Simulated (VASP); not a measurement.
# GaN (P6_3mc) in VASP: relaxation of the atoms with PBE

Aim: the relaxation of the atoms of GaN with PBE.

All numbers are computed with VASP 6.6.1; they aren't measurements. Logs are shortened: lines on timing, memory, paths and dates and some standing lists are left out, and cuts for length are marked.

## 1. The cell of the first run

The structure is hexagonal, space group P6_3mc (No. 186). Conventional cell: a = 3.219 Å, b = 3.219 Å, c = 5.244 Å, α = 90.00°, β = 90.00°, γ = 120.00°. Ga (site symmetry 3m) has 4 N at 1.97 to 1.98 Å within 2.6 Å. N (site symmetry 3m) has 4 Ga at 1.97 to 1.98 Å within 2.6 Å.

## 2. Relaxation of the atoms, PBE

Contents of INCAR:

```
SYSTEM = GaN
  PREC = Accurate
  ENCUT = 520
  EDIFF = 1E-6
  ISMEAR = -1
  SIGMA = 0.01
  LREAL = Auto
  LASPH = .True.
  NELM = 100
  ALGO = Normal
  ISIF = 2
  LWAVE = .False.
  LCHARG = .False.
  GGA = PE
  IBRION = 2
  NSW = 100
  EDIFFG = -0.01
```

Contents of KPOINTS:

```
Automatic mesh
0
Gamma
  1 1 1
  0.25 0.25 0.25
```

Contents of POSCAR:

```
GaN
1.0
    6.4372426918      0.0000000000      0.0000000000
   -3.2186213459      5.5748157015      0.0000000000
    0.0000000000      0.0000000000     10.4870679887
Ga N
16 16
Direct
    0.3333333334      0.1666666666      0.2495684330
    0.1666666666      0.3333333334      0.4995684330
    0.3333333334      0.1666666666      0.7495684330
    0.1666666666      0.3333333334      0.9995684330
    0.3333333334      0.6666666666      0.2495684330
    0.1666666666      0.8333333333      0.4995684330
    0.3333333334      0.6666666666      0.7495684330
    0.1666666666      0.8333333333      0.9995684330
    0.8333333333      0.1666666666      0.2495684330
    0.6666666666      0.3333333334      0.4995684330
    0.8333333333      0.1666666666      0.7495684330
    0.6666666666      0.3333333334      0.9995684330
    0.8333333333      0.6666666666      0.2495684330
    0.6666666666      0.8333333333      0.4995684330
    0.8333333333      0.6666666666      0.7495684330
    0.6666666666      0.8333333333      0.9995684330
    0.3333333334      0.1666666666      0.4379315670
    0.1666666666      0.3333333334      0.1879315670
    0.3333333334      0.1666666666      0.9379315670
    0.1666666666      0.3333333334      0.6879315670
    0.3333333334      0.6666666666      0.4379315670
    0.1666666666      0.8333333333      0.1879315670
    0.3333333334      0.6666666666      0.9379315670
    0.1666666666      0.8333333333      0.6879315670
    0.8333333333      0.1666666666      0.4379315670
    0.6666666666      0.3333333334      0.1879315670
    0.8333333333      0.1666666666      0.9379315670
    0.6666666666      0.3333333334      0.6879315670
    0.8333333333      0.6666666666      0.4379315670
    0.6666666666      0.8333333333      0.1879315670
    0.8333333333      0.6666666666      0.9379315670
    0.6666666666      0.8333333333      0.6879315670
```

Potentials or basis: VASP PAW PBE potentials, release 64 (Ga_d, N).

Run with:

```sh
$ cat potpaw_PBE.64/Ga_d/POTCAR potpaw_PBE.64/N/POTCAR > POTCAR
$ mpirun -np 1 vasp_std > vasp.out
```

OUTCAR:

```text
SYSTEM = GaN
   PREC = Accurate
   ENCUT = 520
   EDIFF = 1E-6
   ISMEAR = -1
   LREAL = Auto
   LASPH = .True.
   NELM = 100
   ISIF = 2
   GGA = PE
   IBRION = 2
   NSW = 100
   EDIFFG = -0.01

 ion  position               nearest neighbor table
   1  0.333  0.167  0.250-  26 1.97  22 1.97  18 1.97  17 1.98
   2  0.167  0.333  0.500-  21 1.97  25 1.97  17 1.97  20 1.98
   3  0.333  0.167  0.750-  28 1.97  24 1.97  20 1.97  19 1.98
   4  0.167  0.333  1.000-  23 1.97  27 1.97  19 1.97  18 1.98
   5  0.333  0.667  0.250-  30 1.97  18 1.97  22 1.97  21 1.98
   6  0.167  0.833  0.500-  29 1.97  17 1.97  21 1.97  24 1.98
[... 33 lines left out ...]
 A1 = (   6.4372426918,   0.0000000000,   0.0000000000)
 A2 = (  -3.2186213459,   5.5748157015,   0.0000000000)
 A3 = (   0.0000000000,   0.0000000000,  10.4870679887)

Analysis of symmetry for initial positions (statically):
=====================================================================
 Subroutine PRICEL returns following result:

  LATTYP: Found a hexagonal cell.
 ALAT       =     3.2186213459
 C/A-ratio  =     1.6291242215

  Lattice vectors:

 A1 = (   3.2186213459,   0.0000000000,   0.0000000000)
 A2 = (  -1.6093106733,   2.7874078513,   0.0000000000)
 A3 = (   0.0000000000,   0.0000000000,   5.2435339943)

   8 primitive cells build up your supercell.

 Routine SETGRP: Setting up the symmetry group for a
 hexagonal supercell.

 Subroutine GETGRP returns: Found 12 space group operations
 (whereof  6 operations were pure point group operations)
 out of a pool of 24 trial point group operations.

The static configuration has the point symmetry C_3v.
 The point group associated with its full space group is C_6v.

Analysis of symmetry for dynamics (positions and initial velocities):
=====================================================================
 Subroutine PRICEL returns following result:

  LATTYP: Found a hexagonal cell.
 ALAT       =     3.2186213459
 C/A-ratio  =     1.6291242215

  Lattice vectors:

 A1 = (   3.2186213459,   0.0000000000,   0.0000000000)
 A2 = (  -1.6093106733,   2.7874078513,   0.0000000000)
 A3 = (   0.0000000000,   0.0000000000,   5.2435339943)

   8 primitive cells build up your supercell.

 Routine SETGRP: Setting up the symmetry group for a
 hexagonal supercell.

 Subroutine GETGRP returns: Found 12 space group operations
 (whereof  6 operations were pure point group operations)
 out of a pool of 24 trial point group operations.

The dynamic configuration has the point symmetry C_3v.
 The point group associated with its full space group is C_6v.

 Subroutine INISYM returns: Found 12 space group operations
 (whereof  6 operations are pure point group operations),
 and found     8 'primitive' translations

----------------------------------------------------------------------------------------

                                     Primitive cell

  volume of cell :      47.0429

  direct lattice vectors                    reciprocal lattice vectors
     3.218621346  0.000000000  0.000000000     0.310692030  0.179378127  0.000000000
    -1.609310673  2.787407851  0.000000000     0.000000000  0.358756254  0.000000000
     0.000000000  0.000000000  5.243533994     0.000000000  0.000000000  0.190711074

  length of vectors
     3.218621346  3.218621347  5.243533994     0.358756254  0.358756254  0.190711074

  position of ions in fractional coordinates (direct lattice)
     0.666666667  0.333333333  0.499136866
     0.333333333  0.666666667  0.999136866
     0.666666667  0.333333333  0.875863134
[... 70 lines left out ...]
   EFERMI =   0.00;   METHOD = LEGACY
   ISMEAR =    -1;   SIGMA  =   0.01  broadening in eV -4-tet -1-fermi 0-gaus
   EFERMI_NEDOS =   21; number of points for ismear=-14 and -15
   IALGO  =     38    algorithm
   IMIX   =      4    mixing-type and parameters
     AMIX     =   0.40;   BMIX     =  1.00
     AMIX_MAG =   1.60;   BMIX_MAG =  1.00
  volume/ion in A,a.u.               =      11.76        79.37
  Fermi-wavevector in a.u.,A,eV,Ry     =   1.497422  2.829717 30.507965  2.242272
  Thomas-Fermi vector in A             =   2.609312
   LORBIT       =      0    0 simple, 1 ext, 2 COOP (PROOUT), +10 PAW based schemes
   GGA     = PE    functional components
   LHFCALC =     F    Hartree Fock is set to
   AEXX    =    0.0000 exact exchange contribution
   IVDW    =     0    specifies the selected vdW correction
   LEPSILON=     F    determine dielectric tensor
   LRPA    =     F    only Hartree local field effects (RPA)
 conjugate gradient relaxation of ions
 non-spin polarized calculation
  energy-cutoff  :      520.00
  volume of cell :      376.34
 maximum number of plane-waves:     10144
 NGX is ok and might be reduce to    48
   NGX = 23   NGY = 23   NGZ = 39

--------------------------------------- Ionic step        1  -------------------------------------------

 number of electron     287.9999650 magnetization

 Free energy of the ion-electron system (eV)
  ---------------------------------------------------
  ext. energy  EPLUGINS =         0.00000000
  ---------------------------------------------------
  free energy    TOTEN  =      -198.51177241 eV

  energy without entropy =     -198.51177241  energy(sigma->0) =     -198.51177241

------------------------ aborting loop because EDIFF is reached ----------------------------------------

  FORCE on cell =-STRESS in cart. coord.  units (eV):
  Direction    XX          YY          ZZ          XY          YZ          ZX
  --------------------------------------------------------------------------------------
  -------------------------------------------------------------------------------------
  Total       -4.4066436     -4.4066436      2.8085326      0.0000000      0.0000000      0.0000000
  in kB      -18.7600516    -18.7600516     11.9565415      0.0000000      0.0000000      0.0000000
  external PRESSURE =      -8.5211872 kB  Pullay stress =       0.0000000 kB

 VOLUME and BASIS-vectors are now :
 -----------------------------------------------------------------------------
  energy-cutoff  :      520.00
  volume of cell :      376.34
      direct lattice vectors                 reciprocal lattice vectors
     6.437242692  0.000000000  0.000000000     0.155346015  0.089689064  0.000000000
    -3.218621346  5.574815702  0.000000000     0.000000000  0.179378127  0.000000000
     0.000000000  0.000000000 10.487067989     0.000000000  0.000000000  0.095355537

 POSITION                                       TOTAL-FORCE (eV/Angst)
 -----------------------------------------------------------------------------------
      1.60931      0.92914      2.61724        -0.000000      0.000000     -0.061229
     -0.00000      1.85827      5.23901         0.000000     -0.000000     -0.061229
      1.60931      0.92914      7.86078        -0.000000      0.000000     -0.061229
     -0.00000      1.85827     10.48254         0.000000     -0.000000     -0.061229
      0.00000      3.71654      2.61724        -0.000000      0.000000     -0.061229
     -1.60931      4.64568      5.23901         0.000000      0.000000     -0.061229
[... 24 lines left out ...]
      3.21862      3.71654      9.83615        -0.000000      0.000000      0.061229
      1.60931      4.64568      7.21439         0.000000      0.000000      0.061229
 -----------------------------------------------------------------------------------
    total drift:                               -0.000004     -0.000005      0.017832

  FREE ENERGIE OF THE ION-ELECTRON SYSTEM (eV)
  ---------------------------------------------------
  free  energy   TOTEN  =      -198.5117724063 eV

  energy  without entropy=     -198.5117724063  energy(sigma->0) =     -198.51177241

--------------------------------------- Ionic step        2  -------------------------------------------

 number of electron     287.9999678 magnetization

 Free energy of the ion-electron system (eV)
  ---------------------------------------------------
  ext. energy  EPLUGINS =         0.00000000
  ---------------------------------------------------
  free energy    TOTEN  =      -198.51456024 eV

  energy without entropy =     -198.51456024  energy(sigma->0) =     -198.51456024

 E-fermi :   4.6740     XC(G=0): -11.5302

 val. band max:        4.4169475066   @ k =   0.2500   0.2500   0.2500
 cond. band min:       8.9128504081   @ k =   0.2500   0.2500   0.2500
 fundamental gap:      4.4959029015
 Fermi energy:         4.6740299536

 k-point     1 :       0.2500    0.2500    0.2500
  band No.  band energies     occupation
      1     -10.3796      2.00000
      2     -10.1667      2.00000
      3     -10.0947      2.00000
      4     -10.0947      2.00000
      5      -9.9652      2.00000
      6      -9.9652      2.00000
[... 148 lines left out ...]
    155      10.8251      0.00000
    156      10.9597      0.00000
 [bands above 156 left out]

------------------------ aborting loop because EDIFF is reached ----------------------------------------

  FORCE on cell =-STRESS in cart. coord.  units (eV):
  Direction    XX          YY          ZZ          XY          YZ          ZX
  --------------------------------------------------------------------------------------
  -------------------------------------------------------------------------------------
  Total       -3.8077132     -3.8077132      2.1593959      0.0000000      0.0000000      0.0000000
  in kB      -16.2102729    -16.2102729      9.1930238      0.0000000      0.0000000      0.0000000
  external PRESSURE =      -7.7425074 kB  Pullay stress =       0.0000000 kB

 VOLUME and BASIS-vectors are now :
 -----------------------------------------------------------------------------
  energy-cutoff  :      520.00
  volume of cell :      376.34
      direct lattice vectors                 reciprocal lattice vectors
     6.437242692  0.000000000  0.000000000     0.155346015  0.089689064  0.000000000
    -3.218621346  5.574815702  0.000000000     0.000000000  0.179378127  0.000000000
     0.000000000  0.000000000 10.487067989     0.000000000  0.000000000  0.095355537

 POSITION                                       TOTAL-FORCE (eV/Angst)
 -----------------------------------------------------------------------------------
      1.60931      0.92914      2.61429        -0.000000      0.000000      0.002314
     -0.00000      1.85827      5.23605        -0.000000      0.000000      0.002314
      1.60931      0.92914      7.85782         0.000000     -0.000000      0.002314
     -0.00000      1.85827     10.47959        -0.000000     -0.000000      0.002314
      0.00000      3.71654      2.61429        -0.000000      0.000000      0.002314
     -1.60931      4.64568      5.23605        -0.000000     -0.000000      0.002314
[... 24 lines left out ...]
      3.21862      3.71654      9.83911         0.000000     -0.000000     -0.002314
      1.60931      4.64568      7.21734        -0.000000      0.000000     -0.002314
 -----------------------------------------------------------------------------------
    total drift:                               -0.000004     -0.000005      0.049452

  FREE ENERGIE OF THE ION-ELECTRON SYSTEM (eV)
  ---------------------------------------------------
  free  energy   TOTEN  =      -198.5145602415 eV

  energy  without entropy=     -198.5145602415  energy(sigma->0) =     -198.51456024

 reached required accuracy - stopping structural energy minimisation
```

Run time: 6.2 min. Hardware: 1 thread of Oxide Virtual Turin-like, shared host; peak memory 0.42 GiB.

What came out:

- Free energy: -198.5146 eV
- Energy gained by relaxing: 0.1 meV/atom
- Ionic steps: 2
- Pressure after relaxing: -0.8 GPa
- Band gap on the k mesh: 4.50 eV

Forces in eV/Å, atoms in the order of the input:
```
Ga   0.000  0.000  0.002
Ga   0.000  0.000  0.002
Ga   0.000  0.000  0.002
Ga   0.000  0.000  0.002
Ga   0.000  0.000  0.002
Ga   0.000  0.000  0.002
Ga   0.000  0.000  0.002
Ga   0.000  0.000  0.002
Ga   0.000  0.000  0.002
Ga   0.000  0.000  0.002
Ga   0.000  0.000  0.002
Ga   0.000  0.000  0.002
Ga   0.000  0.000  0.002
Ga   0.000  0.000  0.002
Ga   0.000  0.000  0.002
Ga   0.000  0.000  0.002
N    0.000  0.000 -0.002
N    0.000  0.000 -0.002
N    0.000  0.000 -0.002
N    0.000  0.000 -0.002
N    0.000  0.000 -0.002
N    0.000  0.000 -0.002
N    0.000  0.000 -0.002
N    0.000  0.000 -0.002
N    0.000  0.000 -0.002
N    0.000  0.000 -0.002
N    0.000  0.000 -0.002
N    0.000  0.000 -0.002
N    0.000  0.000 -0.002
N    0.000  0.000 -0.002
N    0.000  0.000 -0.002
N    0.000  0.000 -0.002
```

Step by step:
```tsv
step	energy change (eV)	largest force (eV/Å)	pressure (GPa)
1	0.0000	0.0612	-0.85
2	-0.0028	0.0023	-0.77
```

Final structure:
```xyz
32
Lattice="6.4372 0.0000 0.0000 -3.2186 5.5748 0.0000 0.0000 0.0000 10.4871" Properties=species:S:1:pos:R:3 pbc="T T T"
Ga    1.6093    0.9291    2.6143
Ga    0.0000    1.8583    5.2361
Ga    1.6093    0.9291    7.8578
Ga    0.0000    1.8583   10.4796
Ga    0.0000    3.7165    2.6143
Ga   -1.6093    4.6457    5.2361
Ga    0.0000    3.7165    7.8578
Ga   -1.6093    4.6457   10.4796
Ga    4.8279    0.9291    2.6143
Ga    3.2186    1.8583    5.2361
Ga    4.8279    0.9291    7.8578
Ga    3.2186    1.8583   10.4796
Ga    3.2186    3.7165    2.6143
Ga    1.6093    4.6457    5.2361
Ga    3.2186    3.7165    7.8578
Ga    1.6093    4.6457   10.4796
N     1.6093    0.9291    4.5956
N     0.0000    1.8583    1.9738
N     1.6093    0.9291    9.8391
N     0.0000    1.8583    7.2173
N     0.0000    3.7165    4.5956
N    -1.6093    4.6457    1.9738
N     0.0000    3.7165    9.8391
N    -1.6093    4.6457    7.2173
N     4.8279    0.9291    4.5956
N     3.2186    1.8583    1.9738
N     4.8279    0.9291    9.8391
N     3.2186    1.8583    7.2173
N     3.2186    3.7165    4.5956
N     1.6093    4.6457    1.9738
N     3.2186    3.7165    9.8391
N     1.6093    4.6457    7.2173
```

Caveat: the k points lie up to 1.13 Å⁻¹ apart, too coarse for converged energies, forces and pressures; a shifted mesh leaves out Γ, where band edges can lie. A k mesh can miss the band edges.
